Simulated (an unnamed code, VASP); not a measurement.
**Cross-check of MgO2 between VASP and the unnamed code**

Wanted: the spread between two codes on one cell, functional and k mesh. The cell is taken from a series of runs on this material, whose earlier steps may have relaxed, scaled, displaced or heated it; both programs get it as it stands.

Method: plane waves, with VASP 6.6.1 beside it; PBEsol, in the unnamed code.

## 1. The starting structure

It takes space group Pa-3 (No. 205, cubic). The conventional cell has a = 4.829 Å, b = 4.829 Å, c = 4.829 Å, α = 90.00°, β = 90.00°, γ = 90.00°. Mg has 6 O at 2.07 Å nearest. Nearest to O lie 1 O at 1.50 Å and 3 Mg at 2.07 Å. Farther neighbours and most contacts between anions are not listed.

## 2. VASP: relaxation of cell and atoms, PBEsol

The relaxed volume is the usual yardstick between codes: in a stiff, nearly cubic crystal its relative difference is about their pressure difference at one cell divided by the bulk modulus.

Lines of VASP's logs that name or quote its potential files are left out.

File INCAR:

```
ALGO = Normal
EDIFF = 1E-7
EDIFFG = -0.005
ENCUT = 600
GGA = PS
IBRION = 2
ISIF = 3
ISMEAR = 0
LASPH = T
LCHARG = F
LREAL = F
LWAVE = F
NELM = 60
NSW = 100
PREC = Accurate
SIGMA = 0.02
```

File POSCAR:

```
MgO2
1.0
    4.8286124700      0.0000000000      0.0000000000
    0.0000000000      4.8286124700      0.0000000000
    0.0000000000      0.0000000000      4.8286124700
Mg O
4 8
Direct
    0.0000000000      0.5000000000      0.5000000000
    0.5000000000      0.5000000000      0.0000000000
    0.5000000000      0.0000000000      0.5000000000
    0.0000000000      0.0000000000      0.0000000000
    0.4105755600      0.0894244400      0.9105755600
    0.0894244400      0.9105755600      0.4105755600
    0.9105755600      0.4105755600      0.0894244400
    0.5894244400      0.5894244400      0.5894244400
    0.4105755600      0.4105755600      0.4105755600
    0.0894244400      0.5894244400      0.9105755600
    0.9105755600      0.0894244400      0.5894244400
    0.5894244400      0.9105755600      0.0894244400
```

File KPOINTS:

```
k-points
0
Gamma
  4 4 4
```

The projector-augmented-wave data sets are Mg and O (PBE family, release 64).

On the command line:

```
$ mpirun -np 1 vasp_std > vasp.out
```

Numbers of over 12 decimals in the logs are rounded to 6 here.

The log of the run:

```text
[banner, memory and clock lines left out]
POSCAR found type information on POSCAR MgO
 POSCAR found :  2 types and      12 ions
|                                                                             |
|                                                                             |
|     You enforced a specific xc type in the INCAR file but a different       |
|     [... a line on the potential file left out ...]
|     I HOPE YOU KNOW WHAT YOU ARE DOING!                                     |
|                                                                             |

 LDA part: xc-table for (Slater+PW92), standard interpolation
 POSCAR, INCAR and KPOINTS ok, starting setup
 FFT: planning ... GRIDC
 FFT: planning ... GRID_SOFT
 FFT: planning ... GRID
 WAVECAR not read
 entering main loop
N       E                     dE             d eps       ncg     rms          rms(c)
DAV:   1     0.363984640452E+03    0.36398E+03   -0.32749E+04   778   0.169E+03
DAV:   2    -0.510194463481E+02   -0.41500E+03   -0.40556E+03   986   0.335E+02
DAV:   3    -0.743268097996E+02   -0.23307E+02   -0.23174E+02   915   0.871E+01
DAV:   4    -0.745370386687E+02   -0.21023E+00   -0.20992E+00   908   0.893E+00
DAV:   5    -0.745391006889E+02   -0.20620E-02   -0.20610E-02   877   0.845E-01    0.160E+01
DAV:   6    -0.703368702618E+02    0.42022E+01   -0.11209E+01   844   0.168E+01    0.734E+00
DAV:   7    -0.698574216775E+02    0.47945E+00   -0.90035E-01   877   0.556E+00    0.321E+00
DAV:   8    -0.698049255994E+02    0.52496E-01   -0.15533E-01   907   0.303E+00    0.400E-01
DAV:   9    -0.698067679190E+02   -0.18423E-02   -0.21448E-02   818   0.807E-01    0.198E-01
DAV:  10    -0.698067586018E+02    0.93171E-05   -0.29559E-03   917   0.304E-01    0.470E-02
DAV:  11    -0.698067647850E+02   -0.61832E-05   -0.16335E-04   840   0.829E-02    0.195E-02
DAV:  12    -0.698067605196E+02    0.42655E-05   -0.55020E-05   846   0.390E-02    0.328E-03
DAV:  13    -0.698067607619E+02   -0.24232E-06   -0.77185E-07   886   0.552E-03    0.889E-04
DAV:  14    -0.698067607507E+02    0.11193E-07   -0.62353E-08   481   0.158E-03
   1 F= -.69806761E+02 E0= -.69806761E+02  d E =-.698068E+02
[...]
2 F= -.69805071E+02 E0= -.69805071E+02  d E =0.168935E-02
[...]
3 F= -.69809912E+02 E0= -.69809912E+02  d E =-.315083E-02
       N       E                     dE             d eps       ncg     rms          rms(c)
DAV:   1    -0.698136209939E+02   -0.37094E-02   -0.74902E-02   791   0.181E+00    0.421E-01
DAV:   2    -0.698103501191E+02    0.32709E-02   -0.13096E-02   788   0.614E-01    0.806E-02
DAV:   3    -0.698102860331E+02    0.64086E-04   -0.48533E-04   927   0.113E-01    0.224E-02
DAV:   4    -0.698102711698E+02    0.14863E-04   -0.30546E-05   845   0.343E-02    0.881E-03
DAV:   5    -0.698102696139E+02    0.15558E-05   -0.57331E-06   823   0.129E-02    0.162E-03
DAV:   6    -0.698102690072E+02    0.60678E-06   -0.23362E-07   555   0.293E-03    0.498E-04
DAV:   7    -0.698102690538E+02   -0.46669E-07   -0.27708E-08   403   0.982E-04
   4 F= -.69810269E+02 E0= -.69810269E+02  d E =-.357470E-03
[... lines that VASP prints between these steps are left out, but for these:]
 reached required accuracy - stopping structural energy minimisation
```

From OUTCAR (step 2):

```text
 ion  position               nearest neighbor table
   1  0.000  0.500  0.500-   6 2.07   7 2.07   8 2.07   9 2.07  10 2.07  11 2.07   2 3.41   3 3.41
                             4 3.41   2 3.41   4 3.41   3 3.41   4 3.41   4 3.41   2 3.41   3 3.41
   2  0.500  0.500  0.000-   5 2.07   7 2.07   8 2.07   9 2.07  10 2.07  12 2.07   1 3.41   3 3.41
                             4 3.41   1 3.41   3 3.41   3 3.41   4 3.41   3 3.41   1 3.41   4 3.41
   3  0.500  0.000  0.500-   5 2.07   6 2.07   8 2.07   9 2.07  11 2.07  12 2.07   1 3.41   2 3.41
                             4 3.41   2 3.41   4 3.41   1 3.41   2 3.41   2 3.41   1 3.41   4 3.41
   4  0.000  0.000  0.000-   5 2.07   6 2.07   7 2.07  10 2.07  11 2.07  12 2.07   1 3.41   2 3.41
                             3 3.41   1 3.41   3 3.41   1 3.41   2 3.41   1 3.41   2 3.41   3 3.41
   5  0.411  0.089  0.911-  12 1.50   3 2.07   4 2.07   2 2.07
   6  0.089  0.911  0.411-  11 1.50   3 2.07   4 2.07   1 2.07
   7  0.911  0.411  0.089-  10 1.50   2 2.07   4 2.07   1 2.07
   8  0.589  0.589  0.589-   9 1.50   2 2.07   3 2.07   1 2.07
   9  0.411  0.411  0.411-   8 1.50   2 2.07   3 2.07   1 2.07
  10  0.089  0.589  0.911-   7 1.50   2 2.07   4 2.07   1 2.07
  11  0.911  0.089  0.589-   6 1.50   3 2.07   4 2.07   1 2.07
  12  0.589  0.911  0.089-   5 1.50   3 2.07   4 2.07   2 2.07

----------------------------------------------------------------------------------------

  volume of cell :     112.5815

  direct lattice vectors                    reciprocal lattice vectors
     4.828612470  0.000000000  0.000000000     0.207098831  0.000000000  0.000000000
     0.000000000  4.828612470  0.000000000     0.000000000  0.207098831  0.000000000
     0.000000000  0.000000000  4.828612470     0.000000000  0.000000000  0.207098831

[...]
17      -0.9689      2.00000
     18      -0.9689      2.00000
     19      -0.9181      2.00000
     20      -0.9181      2.00000
     21       1.9703      2.00000
     22       1.9703      2.00000
     23       2.1400      2.00000
     24       2.1400      2.00000
     25       2.2167      2.00000
     26       2.2167      2.00000
     27       2.5678      2.00000
     28       2.5678      2.00000
     29       6.9058      0.00000
     30       6.9058      0.00000
     31       7.2000      0.00000
     32       7.2000      0.00000
     33      11.7157      0.00000
     34      11.7157      0.00000
     35      13.0104      0.00000

 k-point     7 :       0.5000    0.5000    0.0000
  band No.  band energies     occupation
      1     -17.7298      2.00000
      2     -17.7298      2.00000
      3     -17.7298      2.00000
      4     -17.7298      2.00000
      5     -11.7367      2.00000
      6     -11.7367      2.00000
      7     -11.7367      2.00000
      8     -11.7367      2.00000
      9      -3.4478      2.00000
     10      -3.4478      2.00000
     11      -3.4478      2.00000
     12      -3.4478      2.00000
     13      -1.6036      2.00000
     14      -1.6036      2.00000
     15      -1.6036      2.00000
     16      -1.6036      2.00000
     17      -0.9915      2.00000
     18      -0.9915      2.00000
     19      -0.9915      2.00000
     20      -0.9915      2.00000
     21       2.1704      2.00000
     22       2.1704      2.00000
     23       2.1704      2.00000
     24       2.1704      2.00000
     25       2.3636      2.00000
     26       2.3636      2.00000
     27       2.3636      2.00000
     28       2.3636      2.00000
     29       7.0468      0.00000
     30       7.0468      0.00000
     31       7.0468      0.00000
     32       7.0468      0.00000
     33      12.2663      0.00000
     34      12.2663      0.00000
     35      12.2663      0.00000

 k-point     8 :       0.2500    0.2500    0.2500
  band No.  band energies     occupation
      1     -18.0452      2.00000
      2     -17.6312      2.00000
      3     -17.6297      2.00000
      4     -17.6297      2.00000
      5     -11.7871      2.00000
      6     -11.7871      2.00000
      7     -11.7410      2.00000
      8     -11.5809      2.00000
      9      -3.7295      2.00000
     10      -3.1407      2.00000
     11      -3.0968      2.00000
     12      -3.0968      2.00000
     13      -2.1089      2.00000
     14      -2.1089      2.00000
     15      -1.8669      2.00000
     16      -1.2660      2.00000
     17      -1.2660      2.00000
     18      -1.0058      2.00000
     19      -0.6124      2.00000
     20      -0.6124      2.00000
     21       1.5611      2.00000
     22       1.8421      2.00000
     23       1.8421      2.00000
     24       2.2727      2.00000
     25       2.4082      2.00000
     26       2.4082      2.00000
     27       2.5801      2.00000
     28       2.5801      2.00000
     29       6.7473      0.00000
     30       7.2333      0.00000
     31       7.2333      0.00000
     32       7.3209      0.00000
     33      10.8500      0.00000
     34      12.7219      0.00000
     35      12.7219      0.00000

 k-point     9 :       0.5000    0.2500    0.2500
  band No.  band energies     occupation
      1     -17.8346      2.00000
      2     -17.8346      2.00000
      3     -17.6191      2.00000
      4     -17.6191      2.00000
      5     -11.7905      2.00000
      6     -11.7905      2.00000
      7     -11.7028      2.00000
      8     -11.7028      2.00000
      9      -3.5662      2.00000
     10      -3.5662      2.00000
     11      -2.9286      2.00000
     12      -2.9286      2.00000
     13      -2.3479      2.00000
     14      -2.3479      2.00000
     15      -1.4600      2.00000
     16      -1.4600      2.00000
     17      -1.0690      2.00000
     18      -1.0690      2.00000
     19      -0.6300      2.00000
     20      -0.6300      2.00000
     21       1.9721      2.00000
     22       1.9721      2.00000
     23       2.1582      2.00000
     24       2.1582      2.00000
     25       2.3093      2.00000
     26       2.3093      2.00000
     27       2.4672      2.00000
     28       2.4672      2.00000
     29       6.9807      0.00000
     30       6.9807      0.00000
     31       7.2831      0.00000
     32       7.2831      0.00000
     33      11.7453      0.00000
     34      11.7453      0.00000
     35      12.8057      0.00000

------------------------ aborting loop because EDIFF is reached ----------------------------------------

  FORCE on cell =-STRESS in cart. coord.  units (eV):
  Direction    XX          YY          ZZ          XY          YZ          ZX
  --------------------------------------------------------------------------------------
  augment    52.17066    52.17066    52.17066     0.00000    -0.00000    -0.00000
  -------------------------------------------------------------------------------------
  Total       -0.0250628     -0.0250628     -0.0250628      0.0000000      0.0000000      0.0000000
  in kB       -0.3554495     -0.3554495     -0.3554495      0.0000000      0.0000000      0.0000000
  external PRESSURE =      -0.3554495 kB  Pullay stress =       0.0000000 kB

 VOLUME and BASIS-vectors are now :
 -----------------------------------------------------------------------------
  energy-cutoff  :      600.00
  volume of cell :      112.97
      direct lattice vectors                 reciprocal lattice vectors
     4.834155824  0.000000000  0.000000000     0.206861350 -0.000000000  0.000000000
     0.000000000  4.834155824  0.000000000    -0.000000000  0.206861350 -0.000000000
    -0.000000000  0.000000000  4.834155824    -0.000000000 -0.000000000  0.206861350

 POSITION                                       TOTAL-FORCE (eV/Angst)
 -----------------------------------------------------------------------------------
     -0.00000      2.41708      2.41708        -0.000000     -0.000000     -0.000000
      2.41708      2.41708      0.00000        -0.000000     -0.000000     -0.000000
      2.41708      0.00000      2.41708        -0.000000     -0.000000     -0.000000
     -0.00000      0.00000      0.00000        -0.000000     -0.000000     -0.000000
      1.98736      0.42972      4.40444         0.000695     -0.000695      0.000695
      0.42972      4.40444      1.98736        -0.000695      0.000695      0.000695
      4.40444      1.98736      0.42972         0.000695      0.000695     -0.000695
      2.84680      2.84680      2.84680        -0.000695     -0.000695     -0.000695
      1.98736      1.98736      1.98736         0.000695      0.000695      0.000695
      0.42972      2.84680      4.40444        -0.000695     -0.000695      0.000695
      4.40444      0.42972      2.84680         0.000695     -0.000695     -0.000695
      2.84680      4.40444      0.42972        -0.000695      0.000695     -0.000695
 -----------------------------------------------------------------------------------
    total drift:                                0.000000     -0.000000     -0.000000

  FREE ENERGIE OF THE ION-ELECTRON SYSTEM (eV)
  ---------------------------------------------------
  free  energy   TOTEN  =       -69.8102690538 eV

  energy  without entropy=      -69.8102690538  energy(sigma->0) =      -69.81026905

 reached required accuracy - stopping structural energy minimisation

[... 2 further parts left out ...]
```

CONTCAR:

```
MgO2
   1.00000000000000
     4.8341558237073006    0.0000000000000000    0.0000000000000000
     0.0000000000000000    4.8341558237073006    0.0000000000000000
    -0.0000000000000000    0.0000000000000000    4.8341558237073006
  Mg              O
     4     8
Direct
     0.0000000000000000    0.5000000000000000    0.5000000000000000
     0.5000000000000000    0.5000000000000000    0.0000000000000000
     0.5000000000000000    0.0000000000000000    0.5000000000000000
     0.0000000000000000    0.0000000000000000    0.0000000000000000
     0.4111079444471982    0.0888920555528017    0.9111079444471983
     0.0888920555528017    0.9111079444471983    0.4111079444471982
     0.9111079444471983    0.4111079444471982    0.0888920555528017
     0.5888920555528017    0.5888920555528017    0.5888920555528017
     0.4111079444471982    0.4111079444471982    0.4111079444471982
     0.0888920555528017    0.5888920555528017    0.9111079444471983
     0.9111079444471983    0.0888920555528017    0.5888920555528017
     0.5888920555528017    0.9111079444471983    0.0888920555528017
```

(Part 1 of 2 ends here.)

[Lines on the potential files, build, host, timing and source positions are cut from VASP's logs without a mark.]

[Logs are printed without paths, hosts, clocks, repeated set-up lines and the standing remarks that a program may print on its own settings, such as how far it seeks lower states.]

[Hosts, paths, dates, database ids (printed as entryN), source tags and the programs' standing remarks are cut or masked in the printed files.]

[VASP runs that did not converge can be left out without a line of their own.]
